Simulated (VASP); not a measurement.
# LaTe (Fm-3m) in VASP: a series of runs

One crystal, LaTe, is run at these levels: r2SCAN, PBE; tasks: electric field gradients.

All numbers are computed with VASP 6.6.1; they aren't measurements. Logs are shortened: lines on timing, memory, paths and dates and some standing lists are left out, and cuts for length are marked.

## Step 1: The structure

Symmetry: Fm-3m, No. 225, cubic system. Conventional cell: a = 6.494 Å, b = 6.494 Å, c = 6.494 Å, α = 90.00°, β = 90.00°, γ = 90.00°. La (site symmetry m-3m) has 6 Te at 3.25 Å as nearest neighbours. Te (site symmetry m-3m) has 6 La at 3.25 Å as nearest neighbours.

The cell comes from a database or a generator and needn't be the stable form of this composition.

## Step 2: Electric field gradients, r2SCAN (volume scaled by 1.03, PAW files)

POSCAR reads:

```
LaTe
1.0
    0.0000000000      3.2792825631      3.2792825631
    3.2792825631      0.0000000000      3.2792825631
    3.2792825631      3.2792825631      0.0000000000
La Te
1 1
Direct
    0.0000000000      0.0000000000      0.0000000000
    0.5000000000      0.5000000000      0.5000000000
```

INCAR.step1 reads:

```
PREC = Accurate
ENCUT = 520
ISMEAR = -1
SIGMA = 0.05
LREAL = F
LASPH = T
NELM = 100
NBANDS = 16
GGA = PE
ALGO = Normal
EDIFF = 1E-4
LWAVE = T
LCHARG = F
```

INCAR.step2 reads:

```
PREC = Accurate
ENCUT = 520
EDIFF = 1E-8
ISMEAR = -1
SIGMA = 0.05
LREAL = F
LASPH = T
NELM = 100
ALGO = Normal
ISIF = 2
LWAVE = F
LCHARG = F
METAGGA = R2SCAN
LMIXTAU = T
LEFG = T
NBANDS = 16
ISTART = 1
```

KPOINTS reads:

```
regular mesh
0
Gamma
  9 9 9
```

Potentials or basis: VASP PAW PBE potentials, release 64 (La, Te).

On the command line:

```sh
cat potpaw_PBE.64/La/POTCAR potpaw_PBE.64/Te/POTCAR > POTCAR
cp INCAR.step1 INCAR
mpirun -np 1 vasp_std > vasp.out
cp INCAR.step2 INCAR
mpirun -np 1 vasp_std > vasp.out
```

OUTCAR:

```text
PREC = Accurate
   ENCUT = 520
   EDIFF = 1E-8
   ISMEAR = -1
   LREAL = F
   LASPH = T
   NELM = 100
   ISIF = 2
   METAGGA = R2SCAN
   ISTART = 1

 ion  position               nearest neighbor table
   1  0.000  0.000  0.000-   2 3.28   2 3.28   2 3.28   2 3.28   2 3.28   2 3.28
   2  0.500  0.500  0.500-   1 3.28   1 3.28   1 3.28   1 3.28   1 3.28   1 3.28

  LATTYP: Found a face centered cubic cell.
 ALAT       =     6.5585651262

  Lattice vectors:

 A1 = (   0.0000000000,   3.2792825631,   3.2792825631)
 A2 = (   3.2792825631,   0.0000000000,   3.2792825631)
 A3 = (   3.2792825631,   3.2792825631,   0.0000000000)

Analysis of symmetry for initial positions (statically):
=====================================================================
 Subroutine PRICEL returns:
 Original cell was already a primitive cell.

 Routine SETGRP: Setting up the symmetry group for a
 face centered cubic supercell.

 Subroutine GETGRP returns: Found 48 space group operations
 (whereof 48 operations were pure point group operations)
 out of a pool of 48 trial point group operations.

The static configuration has the point symmetry O_h .

Analysis of symmetry for dynamics (positions and initial velocities):
=====================================================================
 Subroutine PRICEL returns:
 Original cell was already a primitive cell.

 Routine SETGRP: Setting up the symmetry group for a
 face centered cubic supercell.

 Subroutine GETGRP returns: Found 48 space group operations
 (whereof 48 operations were pure point group operations)
 out of a pool of 48 trial point group operations.

The dynamic configuration has the point symmetry O_h .

 Subroutine INISYM returns: Found 48 space group operations
 (whereof 48 operations are pure point group operations),
 and found     1 'primitive' translations

----------------------------------------------------------------------------------------

                                     Primitive cell

  volume of cell :      70.5288

  direct lattice vectors                    reciprocal lattice vectors
     0.000000000  3.279282563  3.279282563    -0.152472375  0.152472375  0.152472375
     3.279282563  0.000000000  3.279282563     0.152472375 -0.152472375  0.152472375
     3.279282563  3.279282563  0.000000000     0.152472375  0.152472375 -0.152472375

  length of vectors
     4.637605876  4.637605876  4.637605876     0.264089900  0.264089900  0.264089900

  position of ions in fractional coordinates (direct lattice)
     0.000000000  0.000000000  0.000000000
     0.500000000  0.500000000  0.500000000

  ion indices of the primitive-cell ions
   primitive index   ion index
                 1           1
                 2           2

----------------------------------------------------------------------------------------

 KPOINTS: regular mesh

Automatic generation of k-mesh.
 Grid dimensions read from file:
 generate k-points for:    9    9    9

 Generating k-lattice:

  Cartesian coordinates                     Fractional coordinates (reciprocal lattice)
    -0.016941375  0.016941375  0.016941375     0.111111111  0.000000000  0.000000000
     0.016941375 -0.016941375  0.016941375     0.000000000  0.111111111  0.000000000
     0.016941375  0.016941375 -0.016941375     0.000000000  0.000000000  0.111111111

  Length of vectors
     0.029343322  0.029343322  0.029343322

  Shift w.r.t. Gamma in fractional coordinates (k-lattice)
     0.000000000  0.000000000  0.000000000

 Subroutine IBZKPT returns following result:
 ===========================================

 Found     35 irreducible k-points:

 Following reciprocal coordinates:
            Coordinates               Weight
  0.000000  0.000000  0.000000      1.000000
  0.111111  0.000000  0.000000      8.000000
  0.222222  0.000000  0.000000      8.000000
  0.333333  0.000000  0.000000      8.000000
  0.444444  0.000000  0.000000      8.000000
  0.111111  0.111111  0.000000      6.000000
[... 16 lines left out ...]
 -0.333333  0.333333  0.000000     12.000000
  0.444444  0.444444  0.000000      6.000000
 [... further k-points ...]
   k-points           NKPTS =     35   k-points in BZ     NKDIM =     35   number of bands    NBANDS=     16
   number of dos      NEDOS =    301   number of ions     NIONS =      2
   total plane-waves  NPLWV =  46656
   dimension x,y,z NGX =    36 NGY =   36 NGZ =   36
   dimension x,y,z NGXF=    72 NGYF=   72 NGZF=   72
   ions per type =               1   1
   NGX,Y,Z   is equivalent  to a cutoff of  12.91, 12.91, 12.91 a.u.
   NGXF,Y,Z  is equivalent  to a cutoff of  25.81, 25.81, 25.81 a.u.
 SYSTEM =  unknown system
   PREC   = accura    normal or accurate (medium, high low for compatibility)
   ISTART =      1    job   : 0-new  1-cont  2-samecut
   ICHARG =      0    charge: 1-file 2-atom 10-const
   ISPIN  =      1    spin polarized calculation?
   LNONCOLLINEAR =      F non collinear calculations
   LSORBIT =      F    spin-orbit coupling
   LASPH  =      T    aspherical Exc in radial PAW
   ENCUT  =  520.0 eV  38.22 Ry    6.18 a.u.   8.62  8.62  8.62*2*pi/ulx,y,z
   NELM   =    100;   NELMIN=  2; NELMDL=  0     # of ELM steps
   EDIFF  = 0.1E-07   stopping-criterion for ELM
   LREAL  =      F    real-space projection
   EDIFFG = 0.1E-06   stopping-criterion for IOM
   NSW    =      0    number of steps for IOM
   IBRION =     -1    ionic relax: 0-MD 1-quasi-New 2-CG
   NFREE  =      0    steps in history (QN), initial steepest desc. (CG)
   ISIF   =      2    stress and relaxation
   ISYM   =      2    0-nonsym 1-usesym 2-fastsym
   POTIM  = 0.5000    time-step for ionic-motion
   TEBEG  =    0.0;   TEEND  =   0.0 temperature during run
   PSTRESS=    0.0 pullay stress
   NELECT =      17.0000    total number of electrons
   NUPDOWN=      -1.0000    fix difference up-down
   EMIN   =  10.00;   EMAX   =-10.00  energy-range for DOS
   EFERMI =   0.00;   METHOD = LEGACY
   ISMEAR =    -1;   SIGMA  =   0.05  broadening in eV -4-tet -1-fermi 0-gaus
   EFERMI_NEDOS =   21; number of points for ismear=-14 and -15
   IALGO  =     38    algorithm
   IMIX   =      4    mixing-type and parameters
     AMIX     =   0.40;   BMIX     =  1.00
     AMIX_MAG =   1.60;   BMIX_MAG =  1.00
  volume/ion in A,a.u.               =      35.26       237.98
  Fermi-wavevector in a.u.,A,eV,Ry     =   1.018831  1.925312 14.123083  1.038017
  Thomas-Fermi vector in A             =   2.152311
   LORBIT       =      0    0 simple, 1 ext, 2 COOP (PROOUT), +10 PAW based schemes
   METAGGA = R2SCAN    functional components
   LHFCALC =     F    Hartree Fock is set to
   AEXX    =    0.0000 exact exchange contribution
   IVDW    =     0    specifies the selected vdW correction
   LEPSILON=     F    determine dielectric tensor
   LRPA    =     F    only Hartree local field effects (RPA)
 non-spin polarized calculation
  energy-cutoff  :      520.00
  volume of cell :       70.53
 maximum number of plane-waves:      1918
   NGX = 17   NGY = 17   NGZ = 17

 number of electron      17.0000001 magnetization

 Free energy of the ion-electron system (eV)
  ---------------------------------------------------
  ext. energy  EPLUGINS =         0.00000000
  ---------------------------------------------------
  free energy    TOTEN  =       -58.83719765 eV

  energy without entropy =      -58.82690148  energy(sigma->0) =      -58.83204957

 E-fermi :   8.0464     XC(G=0):  -9.7447

 val. band max:        8.0170830485   @ k =   0.4444   0.2222   0.1111
 cond. band min:       8.0544753631   @ k =   0.1111   0.0000   0.0000
 fundamental gap:      0.0373923146
 Fermi energy:         8.0463598530

 k-point     1 :       0.0000    0.0000    0.0000
  band No.  band energies     occupation
      1     -26.9975      2.00000
      2     -10.2197      2.00000
      3     -10.2197      2.00000
      4     -10.2197      2.00000
      5      -4.8437      2.00000
      6       5.3166      2.00000
[... 8 lines left out ...]
     15       9.5280      0.00000
     16       9.5280      0.00000
[... 419 lines left out ...]
 k-point    24 :       0.4444    0.4444    0.0000
  band No.  band energies     occupation
      1     -26.9748      2.00000
      2     -10.4459      2.00000
      3     -10.3091      2.00000
      4     -10.3091      2.00000
      5      -4.4852      2.00000
      6       3.8238      2.00000
[... 8 lines left out ...]
     15       9.5542      0.00000
     16       9.7251      0.00000

 [... further k-points ...]

------------------------ aborting loop because EDIFF is reached ----------------------------------------

  FORCE on cell =-STRESS in cart. coord.  units (eV):
  Direction    XX          YY          ZZ          XY          YZ          ZX
  --------------------------------------------------------------------------------------
  -------------------------------------------------------------------------------------
  Total       -0.7442026     -0.7442026     -0.7442026      0.0000000      0.0000000     -0.0000000
  in kB      -16.9057815    -16.9057815    -16.9057815      0.0000000      0.0000000     -0.0000000
  external PRESSURE =     -16.9057815 kB  Pullay stress =       0.0000000 kB

 VOLUME and BASIS-vectors are now :
 -----------------------------------------------------------------------------
  energy-cutoff  :      520.00
  volume of cell :       70.53
      direct lattice vectors                 reciprocal lattice vectors
     0.000000000  3.279282563  3.279282563    -0.152472375  0.152472375  0.152472375
     3.279282563  0.000000000  3.279282563     0.152472375 -0.152472375  0.152472375
     3.279282563  3.279282563  0.000000000     0.152472375  0.152472375 -0.152472375

 POSITION                                       TOTAL-FORCE (eV/Angst)
 -----------------------------------------------------------------------------------
      0.00000      0.00000      0.00000         0.000000      0.000000      0.000000
      3.27928      3.27928      3.27928        -0.000000     -0.000000     -0.000000
 -----------------------------------------------------------------------------------
    total drift:                               -0.000000     -0.000000      0.000000

  FREE ENERGIE OF THE ION-ELECTRON SYSTEM (eV)
  ---------------------------------------------------
  free  energy   TOTEN  =       -58.8371976531 eV

  energy  without entropy=      -58.8269014827  energy(sigma->0) =      -58.83204957

 Electric field gradients (V/A^2)
---------------------------------------------------------------------
 ion       V_xx      V_yy      V_zz      V_xy      V_xz      V_yz
---------------------------------------------------------------------
   1       0.000     0.000     0.000     0.000     0.000     0.000
   2      -0.000    -0.000    -0.000    -0.000    -0.000    -0.000
---------------------------------------------------------------------

 Electric field gradients after diagonalization (V/A^2)
 (convention: |V_zz| > |V_xx| > |V_yy|)
----------------------------------------------------------------------
 ion       V_xx      V_yy      V_zz     asymmetry (V_yy - V_xx)/ V_zz
----------------------------------------------------------------------
   1      -0.000    -0.000     0.001       0.000
   2       0.000     0.000    -0.000       0.000
----------------------------------------------------------------------

           NMR quadrupolar parameters

 Cq : quadrupolar parameter    Cq=e*Q*V_zz/h
 eta: asymmetry parameters     (V_yy - V_xx)/ V_zz
 Q  : nuclear electric quadrupole moment in mb (millibarn)
----------------------------------------------------------------------
 ion       Cq(MHz)       eta       Q (mb)
----------------------------------------------------------------------
   1       0.000       0.000       1.000
   2      -0.000       0.000       1.000
----------------------------------------------------------------------
```

Run time: 2.2 min. Hardware: 1 thread of Intel Xeon 6975P-C (Granite Rapids), shared host; peak memory 0.25 GiB.

What came out:

```yaml
Free_energy: -58.8372 eV
Pressure: -1.7 GPa
Band_gap_on_the_k_mesh: none (metal or under the smearing width)
```

Levels at points of the mesh, in eV from the Fermi level:
```
           k point  band 5  band 6  band 7  band 8  band 9  band 10  band 11  band 12  band 13  band 14
(0.00, 0.00, 0.00)  -12.89   -2.73   -2.73   -2.73   -0.03    -0.03    -0.03     0.57     0.57     1.08
```

Electric field gradients, principal values (V/Å²):
| atom | Vxx | Vyy | Vzz |
| --- | --- | --- | --- |
| 1 La | 0.000 | 0.000 | 0.001 |
| 2 Te | 0.000 | 0.000 | 0.000 |

Caveat: the PAW data sets were made with another functional, which shifts forces and pressure a little. Spin-orbit coupling is left out, which matters for the levels of La, Te.

(Part 1 of 2 ends here.)
